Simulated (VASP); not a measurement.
# Rb4Te2O5 (a cell with a defect): single point with PBE

Crystal: Rb4Te2O5 (a cell with a defect).

```
Te Rb O
1.0
     0.00000    6.58246    0.00000
     5.70887   -3.29123    0.00000
     0.00000    0.00000   -7.60844
Te Rb O
2 4 5
Cartesian
  3.7948 0.0020 -5.0015
  1.7810 3.3599 -2.6043
  1.9538 3.1608 -6.4487
  3.9251 -0.1408 -0.9725
  -0.0807 0.0502 -3.8198
  -0.0317 -0.0073 -0.0091
  3.2858 3.7290 -1.4458
  2.1374 -0.0652 -5.8829
  4.6732 -1.4668 -5.7800
  0.8725 1.9400 -1.6526
  4.6394 1.4015 -5.9260
```

- Program: VASP 6.6.1
- Task: single point
- Functional: PBE
- Potentials or basis: VASP PAW PBE potentials, release 64 (Te, Rb_sv, O)
- Cutoff: 520 eV
- k mesh: 3 × 3 × 2
- Occupations: methfessel-paxton, width 0.15 eV
- Spin: no spin polarisation

```
Pressure               : 0.4 GPa
Largest force          : 0.172 eV/Å
Band gap on the k mesh : 1.66 eV, direct
```

Forces in eV/Å, atoms in the order of the input:
```
Te  -0.023  0.008  0.170
Te  -0.037  0.074 -0.047
Rb   0.016 -0.003 -0.031
Rb  -0.021 -0.017 -0.005
Rb  -0.017  0.019  0.012
Rb  -0.002 -0.017 -0.011
O    0.098 -0.080  0.002
O   -0.068 -0.019 -0.041
O    0.019 -0.038 -0.036
O    0.015  0.003  0.025
O    0.022  0.069 -0.037
```

Stress tensor (GPa, compression positive):
```
 0.16  0.38  0.30
 0.38  0.51 -0.53
 0.30 -0.53  0.45
```

Levels at points of the mesh, in eV from the valence-band top:
```
           k point  band 36  band 37  band 38  band 39  band 40  band 41  band 42  band 43
(0.00, 0.00, 0.00)    -2.09    -2.07    -1.97    -0.08     1.75     1.91     2.91     3.11
(0.00, 0.00, 0.50)    -2.06    -2.00    -1.98    -0.05     1.70     1.78     2.68     3.20
```

It took 3.8 min on 1 thread of Intel(R) Xeon(R) Platinum 8488C (Sapphire Rapids), on a shared host, peak memory 0.44 GiB.

Caveat: spin-orbit coupling is left out, which moves the levels of the heavy elements.
